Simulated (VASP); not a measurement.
# YTe (P1) in VASP: single point with PBEsol

Aim: the single point of YTe with PBEsol.

Everything below comes from runs of VASP 6.6.1. Logs are shortened: lines on timing, memory, paths and dates and some standing lists are left out, and cuts for length are marked.

### 1 The cell of the first run

The typed cell holds 2 atoms: a = 4.406 Å, b = 4.470 Å, c = 4.255 Å, α = 63.26°, β = 60.34°, γ = 61.14°.

### 2 Single point, PBEsol (atoms moved at random and the cell strained at random)

INCAR reads:

```
PREC = Accurate
ENCUT = 520
EDIFF = 1E-6
ISMEAR = 0
SIGMA = 0.1
LREAL = F
LASPH = T
NELM = 100
ALGO = Normal
ISIF = 2
LWAVE = F
LCHARG = F
GGA = PS
NBANDS = 16
```

KPOINTS reads:

```
regular mesh
0
Gamma
  10 10 10
```

POSCAR reads:

```
YTe
1.0
   -0.0514722750      3.0961990500      3.1337137750
    3.0814796250     -0.1521616750      3.2344031750
    2.9501019000      3.0655107250     -0.0207839500
Y Te
1 1
Direct
   -0.0047891715     -0.0023478261      0.0082050861
    0.5047891715      0.5023478261      0.4917949139
```

Potentials or basis: VASP PAW PBE potentials, release 64 (Y_sv, Te).

Started as:

```console
$ cat potpaw_PBE.64/Y_sv/POTCAR potpaw_PBE.64/Te/POTCAR > POTCAR
$ mpirun -np 1 vasp_std > vasp.out
```

OUTCAR:

```text
PREC = Accurate
   ENCUT = 520
   EDIFF = 1E-6
   ISMEAR = 0
   LREAL = F
   LASPH = T
   NELM = 100
   ISIF = 2
   GGA = PS

 ion  position               nearest neighbor table
   1  0.995  0.998  0.008-   2 3.01   2 3.08   2 3.14   2 3.15   2 3.18   2 3.24
   2  0.505  0.502  0.492-   1 3.01   1 3.08   1 3.14   1 3.15   1 3.18   1 3.24

  LATTYP: Found a triclinic cell.
 ALAT       =     4.4699031033
 B/A-ratio  =     1.0243991275
 C/A-ratio  =     0.9856129018
 COS(alpha) =     0.0114761066
 COS(beta)  =     0.4827178889
 COS(gamma) =     0.5581050696

  Lattice vectors:

 A1 = (  -3.0814796250,   0.1521616750,  -3.2344031750)
 A2 = (  -0.1313777250,   3.2176724000,  -3.2551871250)
 A3 = (   0.0514722750,  -3.0961990500,  -3.1337137750)

Analysis of symmetry for initial positions (statically):
=====================================================================
 Subroutine PRICEL returns:
 Original cell was already a primitive cell.

 Routine SETGRP: Setting up the symmetry group for a
 triclinic supercell.

 Subroutine GETGRP returns: Found  1 space group operations
 (whereof  1 operations were pure point group operations)
 out of a pool of  2 trial point group operations.

The static configuration has the point symmetry C_1 .

Analysis of symmetry for dynamics (positions and initial velocities):
=====================================================================
 Subroutine PRICEL returns:
 Original cell was already a primitive cell.

 Routine SETGRP: Setting up the symmetry group for a
 triclinic supercell.

 Subroutine GETGRP returns: Found  1 space group operations
 (whereof  1 operations were pure point group operations)
 out of a pool of  2 trial point group operations.

The dynamic configuration has the point symmetry C_1 .

 Subroutine INISYM returns: Found  1 space group operations
 (whereof  1 operations are pure point group operations),
 and found     1 'primitive' translations

----------------------------------------------------------------------------------------

                                     Primitive cell

  volume of cell :      61.2606

  direct lattice vectors                    reciprocal lattice vectors
    -0.051472275  3.096199050  3.133713775    -0.161799547  0.156803336  0.161526389
     3.081479625 -0.152161675  3.234403175     0.157863074 -0.150891556  0.151678136
     2.950101900  3.065510725 -0.020783950     0.171255089  0.160347098 -0.155614609

  length of vectors
     4.405594168  4.469903103  4.254513979     0.277231228  0.265885818  0.281523363

  position of ions in fractional coordinates (direct lattice)
     0.995210828  0.997652174  0.008205086
     0.504789172  0.502347826  0.491794914

  ion indices of the primitive-cell ions
   primitive index   ion index
                 1           1
                 2           2

----------------------------------------------------------------------------------------

 KPOINTS: regular mesh

Automatic generation of k-mesh.
 Grid dimensions read from file:
 generate k-points for:   10   10   10

 Generating k-lattice:

  Cartesian coordinates                     Fractional coordinates (reciprocal lattice)
    -0.016179955  0.015680334  0.016152639     0.100000000 -0.000000000 -0.000000000
     0.015786307 -0.015089156  0.015167814    -0.000000000  0.100000000 -0.000000000
     0.017125509  0.016034710 -0.015561461     0.000000000  0.000000000  0.100000000

  Length of vectors
     0.027723123  0.026588582  0.028152336

  Shift w.r.t. Gamma in fractional coordinates (k-lattice)
     0.000000000  0.000000000  0.000000000

 Subroutine IBZKPT returns following result:
 ===========================================

 Found    504 irreducible k-points:

 Following reciprocal coordinates:
            Coordinates               Weight
  0.000000  0.000000  0.000000      1.000000
  0.100000 -0.000000 -0.000000      2.000000
  0.200000 -0.000000 -0.000000      2.000000
  0.300000  0.000000 -0.000000      2.000000
  0.400000  0.000000  0.000000      2.000000
  0.500000 -0.000000  0.000000      1.000000
[... 16 lines left out ...]
 -0.400000  0.200000 -0.000000      2.000000
 -0.300000  0.200000 -0.000000      2.000000
 [... further k-points ...]
   k-points           NKPTS =    504   k-points in BZ     NKDIM =    504   number of bands    NBANDS=     16
   number of dos      NEDOS =    301   number of ions     NIONS =      2
   total plane-waves  NPLWV =  41472
   dimension x,y,z NGX =    36 NGY =   36 NGZ =   32
   dimension x,y,z NGXF=    72 NGYF=   72 NGZF=   64
   ions per type =               1   1
   NGX,Y,Z   is equivalent  to a cutoff of  13.58, 13.39, 12.50 a.u.
   NGXF,Y,Z  is equivalent  to a cutoff of  27.17, 26.78, 25.01 a.u.
 SYSTEM =  unknown system
   PREC   = accura    normal or accurate (medium, high low for compatibility)
   ISTART =      0    job   : 0-new  1-cont  2-samecut
   ICHARG =      2    charge: 1-file 2-atom 10-const
   ISPIN  =      1    spin polarized calculation?
   LNONCOLLINEAR =      F non collinear calculations
   LSORBIT =      F    spin-orbit coupling
   LASPH  =      T    aspherical Exc in radial PAW
   ENCUT  =  520.0 eV  38.22 Ry    6.18 a.u.   8.19  8.31  7.91*2*pi/ulx,y,z
   NELM   =    100;   NELMIN=  2; NELMDL= -5     # of ELM steps
   EDIFF  = 0.1E-05   stopping-criterion for ELM
   LREAL  =      F    real-space projection
   EDIFFG = 0.1E-04   stopping-criterion for IOM
   NSW    =      0    number of steps for IOM
   IBRION =     -1    ionic relax: 0-MD 1-quasi-New 2-CG
   NFREE  =      0    steps in history (QN), initial steepest desc. (CG)
   ISIF   =      2    stress and relaxation
   ISYM   =      2    0-nonsym 1-usesym 2-fastsym
   POTIM  = 0.5000    time-step for ionic-motion
   TEBEG  =    0.0;   TEEND  =   0.0 temperature during run
   PSTRESS=    0.0 pullay stress
   NELECT =      17.0000    total number of electrons
   NUPDOWN=      -1.0000    fix difference up-down
   EMIN   =  10.00;   EMAX   =-10.00  energy-range for DOS
   EFERMI =   0.00;   METHOD = LEGACY
   ISMEAR =     0;   SIGMA  =   0.10  broadening in eV -4-tet -1-fermi 0-gaus
   EFERMI_NEDOS =   21; number of points for ismear=-14 and -15
   IALGO  =     38    algorithm
   IMIX   =      4    mixing-type and parameters
     AMIX     =   0.40;   BMIX     =  1.00
     AMIX_MAG =   1.60;   BMIX_MAG =  1.00
  volume/ion in A,a.u.               =      30.63       206.70
  Fermi-wavevector in a.u.,A,eV,Ry     =   1.067818  2.017884 15.513856  1.140236
  Thomas-Fermi vector in A             =   2.203447
   LORBIT       =      0    0 simple, 1 ext, 2 COOP (PROOUT), +10 PAW based schemes
   GGA     = PS    functional components
   LHFCALC =     F    Hartree Fock is set to
   AEXX    =    0.0000 exact exchange contribution
   IVDW    =     0    specifies the selected vdW correction
   LEPSILON=     F    determine dielectric tensor
   LRPA    =     F    only Hartree local field effects (RPA)
 non-spin polarized calculation
 Gauss-broadening in eV      SIGMA  =   0.10
  energy-cutoff  :      520.00
  volume of cell :       61.26
 maximum number of plane-waves:      1668
 NGX is ok and might be reduce to    36
   NGX = 17   NGY = 17   NGZ = 15

 number of electron      17.0000000 magnetization

 Free energy of the ion-electron system (eV)
  ---------------------------------------------------
  ext. energy  EPLUGINS =         0.00000000
  ---------------------------------------------------
  free energy    TOTEN  =       -12.96678630 eV

  energy without entropy =      -12.96016302  energy(sigma->0) =      -12.96347466

 E-fermi :   6.2405     XC(G=0):  -9.6993

 val. band max:        6.2375003132   @ k =   0.3000   0.1000   0.1000
 cond. band min:       6.2450655835   @ k =  -0.4000   0.0000   0.3000
 fundamental gap:      0.0075652704
 Fermi energy:         6.2405309012

 k-point     1 :       0.0000    0.0000    0.0000
  band No.  band energies     occupation
      1     -37.6926      2.00000
      2     -17.7015      2.00000
      3     -17.6823      2.00000
      4     -17.6691      2.00000
      5      -6.7650      2.00000
      6       3.7179      2.00000
[... 8 lines left out ...]
     15      11.4667      0.00000
     16      15.3907      0.00000

 k-point     2 :       0.1000   -0.0000   -0.0000
  band No.  band energies     occupation
      1     -37.6922      2.00000
      2     -17.7033      2.00000
      3     -17.6907      2.00000
      4     -17.6696      2.00000
      5      -6.6884      2.00000
      6       3.2691      2.00000
[... 8 lines left out ...]
     15      11.7577      0.00000
     16      14.4284      0.00000

 k-point     3 :       0.2000   -0.0000   -0.0000
  band No.  band energies     occupation
      1     -37.6911      2.00000
      2     -17.7203      2.00000
      3     -17.7002      2.00000
      4     -17.6709      2.00000
      5      -6.4769      2.00000
      6       2.1579      2.00000
[... 8 lines left out ...]
     15      12.0945      0.00000
     16      13.3159      0.00000

 k-point     4 :       0.3000    0.0000   -0.0000
  band No.  band energies     occupation
      1     -37.6897      2.00000
      2     -17.7502      2.00000
      3     -17.7026      2.00000
      4     -17.6725      2.00000
      5      -6.1885      2.00000
      6       1.1310      2.00000
[... 8 lines left out ...]
     15      12.0559      0.00000
     16      12.1098      0.00000

 k-point     5 :       0.4000    0.0000    0.0000
  band No.  band energies     occupation
      1     -37.6886      2.00000
      2     -17.7747      2.00000
      3     -17.7041      2.00000
      4     -17.6738      2.00000
      5      -5.9258      2.00000
      6       0.4125      2.00000
[... 8 lines left out ...]
     15      11.1553      0.00000
     16      11.8504      0.00000

 k-point     6 :       0.5000   -0.0000    0.0000
  band No.  band energies     occupation
      1     -37.6882      2.00000
      2     -17.7839      2.00000
      3     -17.7047      2.00000
      4     -17.6743      2.00000
      5      -5.8162      2.00000
      6       0.1502      2.00000
[... 8 lines left out ...]
     15      11.0959      0.00000
     16      11.1707      0.00000

 k-point     7 :      -0.0000    0.1000   -0.0000
  band No.  band energies     occupation
      1     -37.6923      2.00000
      2     -17.7101      2.00000
      3     -17.6827      2.00000
      4     -17.6693      2.00000
      5      -6.6948      2.00000
      6       3.0598      2.00000
[... 8 lines left out ...]
     15      11.6857      0.00000
     16      14.0654      0.00000

 k-point     8 :       0.1000    0.1000   -0.0000
  band No.  band energies     occupation
      1     -37.6921      2.00000
      2     -17.7054      2.00000
      3     -17.6890      2.00000
      4     -17.6715      2.00000
      5      -6.6769      2.00000
      6       2.9873      2.00000
[... 8 lines left out ...]
     15      11.8458      0.00000
     16      14.0405      0.00000

 k-point     9 :       0.2000    0.1000   -0.0000
  band No.  band energies     occupation
      1     -37.6911      2.00000
      2     -17.7107      2.00000
      3     -17.7033      2.00000
      4     -17.6743      2.00000
      5      -6.5219      2.00000
      6       2.2438      2.00000
[... 8 lines left out ...]
     15      12.2734      0.00000
     16      13.0187      0.00000
[... 172 lines left out ...]
 k-point    19 :       0.2000    0.2000   -0.0000
  band No.  band energies     occupation
      1     -37.6907      2.00000
      2     -17.7188      2.00000
      3     -17.7027      2.00000
      4     -17.6779      2.00000
      5      -6.4610      2.00000
      6       1.8699      2.00000
[... 8 lines left out ...]
     15      11.9354      0.00000
     16      12.8135      0.00000

 k-point    20 :       0.3000    0.2000    0.0000
  band No.  band energies     occupation
      1     -37.6896      2.00000
      2     -17.7332      2.00000
      3     -17.7106      2.00000
      4     -17.6816      2.00000
      5      -6.2882      2.00000
      6       1.3869      2.00000
[... 8 lines left out ...]
     15      11.3453      0.00000
     16      12.9932      0.00000

 k-point    21 :       0.4000    0.2000    0.0000
  band No.  band energies     occupation
      1     -37.6885      2.00000
      2     -17.7552      2.00000
      3     -17.7140      2.00000
      4     -17.6830      2.00000
      5      -6.0763      2.00000
      6       0.9431      2.00000
[... 8 lines left out ...]
     15      11.3239      0.00000
     16      13.0119      0.00000

 k-point    22 :       0.5000    0.2000   -0.0000
  band No.  band energies     occupation
      1     -37.6878      2.00000
      2     -17.7685      2.00000
      3     -17.7194      2.00000
      4     -17.6816      2.00000
      5      -5.9060      2.00000
      6       0.6362      2.00000
[... 8 lines left out ...]
     15      11.1982      0.00000
     16      12.7653      0.00000

 k-point    23 :      -0.4000    0.2000   -0.0000
  band No.  band energies     occupation
      1     -37.6878      2.00000
      2     -17.7692      2.00000
      3     -17.7240      2.00000
      4     -17.6779      2.00000
      5      -5.8564      2.00000
      6       0.5550      2.00000
[... 8 lines left out ...]
     15      11.6974      0.00000
     16      12.5144      0.00000

 k-point    24 :      -0.3000    0.2000   -0.0000
  band No.  band energies     occupation
      1     -37.6886      2.00000
      2     -17.7605      2.00000
      3     -17.7223      2.00000
      4     -17.6734      2.00000
      5      -5.9536      2.00000
      6       0.7261      2.00000
[... 8 lines left out ...]
     15      11.6983      0.00000
     16      12.3023      0.00000

 [... further k-points ...]

------------------------ aborting loop because EDIFF is reached ----------------------------------------

  FORCE on cell =-STRESS in cart. coord.  units (eV):
  Direction    XX          YY          ZZ          XY          YZ          ZX
  --------------------------------------------------------------------------------------
  -------------------------------------------------------------------------------------
  Total       -0.4449482     -2.1702117     -2.5330552      0.1609687      0.1112466     -0.0258537
  in kB      -11.6369418    -56.7585814    -66.2482017      4.2098918      2.9094855     -0.6761643
  external PRESSURE =     -44.8812416 kB  Pullay stress =       0.0000000 kB

 VOLUME and BASIS-vectors are now :
 -----------------------------------------------------------------------------
  energy-cutoff  :      520.00
  volume of cell :       61.26
      direct lattice vectors                 reciprocal lattice vectors
    -0.051472275  3.096199050  3.133713775    -0.161799547  0.156803336  0.161526389
     3.081479625 -0.152161675  3.234403175     0.157863074 -0.150891556  0.151678136
     2.950101900  3.065510725 -0.020783950     0.171255089  0.160347098 -0.155614609

 POSITION                                       TOTAL-FORCE (eV/Angst)
 -----------------------------------------------------------------------------------
      3.04722      2.95472      6.34534        -0.207685     -0.072049      0.128521
      2.97284      2.99409      3.19644         0.207685      0.072049     -0.128521
 -----------------------------------------------------------------------------------
    total drift:                                0.000003      0.000023     -0.000033

  FREE ENERGIE OF THE ION-ELECTRON SYSTEM (eV)
  ---------------------------------------------------
  free  energy   TOTEN  =       -12.9667862965 eV

  energy  without entropy=      -12.9601630248  energy(sigma->0) =      -12.96347466
```

It took 7.3 min on 1 thread of Intel Xeon Platinum 8375C at 2.90GHz (Ice Lake), shared host; peak memory 0.66 GiB.

What came out:

* Free energy: -12.9668 eV
* Pressure: -4.5 GPa
* Largest force: 0.255 eV/Å
* Band gap on the k mesh: zero (an odd number of electrons rules out a gap without spin polarisation)

Forces in eV/Å, atoms in the order of the input:
```
Y   -0.208 -0.072  0.129
Te   0.208  0.072 -0.129
```

Caveat: the cell differs from its parent crystal (atoms moved at random and the cell strained at random); the stress differs along the axes, from -7 to -1 GPa; the PAW data sets were made with another functional, which shifts forces and pressure a little; spin-orbit coupling is left out, which moves the levels of the heavy elements; an odd number of electrons without spin polarisation forces a metal; a magnetic or distorted state may lie lower.
